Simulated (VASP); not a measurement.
A run of VASP 6.6.1 is set up as follows.

Contents of INCAR:

```
SYSTEM = Mg3Mn
PREC = Accurate
ENCUT = 520
EDIFF = 1E-7
ISMEAR = -1
SIGMA = 0.05
LREAL = .FALSE.
LASPH = .TRUE.
NELM = 120
ALGO = Normal
ISIF = 2
LWAVE = .FALSE.
LCHARG = .FALSE.
ISPIN = 2
MAGMOM = 4 0 0 0
LORBIT = 11
LMAXMIX = 4
GGA = PE
NBANDS = 22
```

The input KPOINTS:

```
Automatic mesh
0
G
  9 6 5
  0 0 0
```

Contents of POSCAR:

```
Mg3Mn
1.0
    3.0951430000      0.0000000000      0.0000000000
    0.0000000000      4.9004680000      0.0000000000
    0.0000000000      0.0000000000      5.3014530000
Mn Mg
1 3
Direct
    0.0000000000      0.0000000000      0.1677160000
    0.0000000000      0.5000000000      0.8422770000
    0.5000000000      0.5000000000      0.3238520000
    0.5000000000      0.0000000000      0.6661540000
```

Potentials or basis: VASP PAW PBE potentials, release 64 (Mn_pv, Mg).

Launch:

```sh
$ cat potpaw_PBE.64/Mn_pv/POTCAR potpaw_PBE.64/Mg/POTCAR > POTCAR
$ mpirun -np 1 vasp_std > vasp.out
```

(1) Estimate the pressure.

(2) What does it give for the site moments?

(3) Estimate the largest force.

Answers

(1) -0.2 GPa.

(2) Mn +3.71; Mg -0.00, -0.03 μB.

(3) 0.053 eV/Å.

The PBE single point behind this (4 atoms in its input) needed 1.9 min on one MPI rank of AMD EPYC 9R45 (Zen 5). The host was shared with other jobs, which can slow a run.
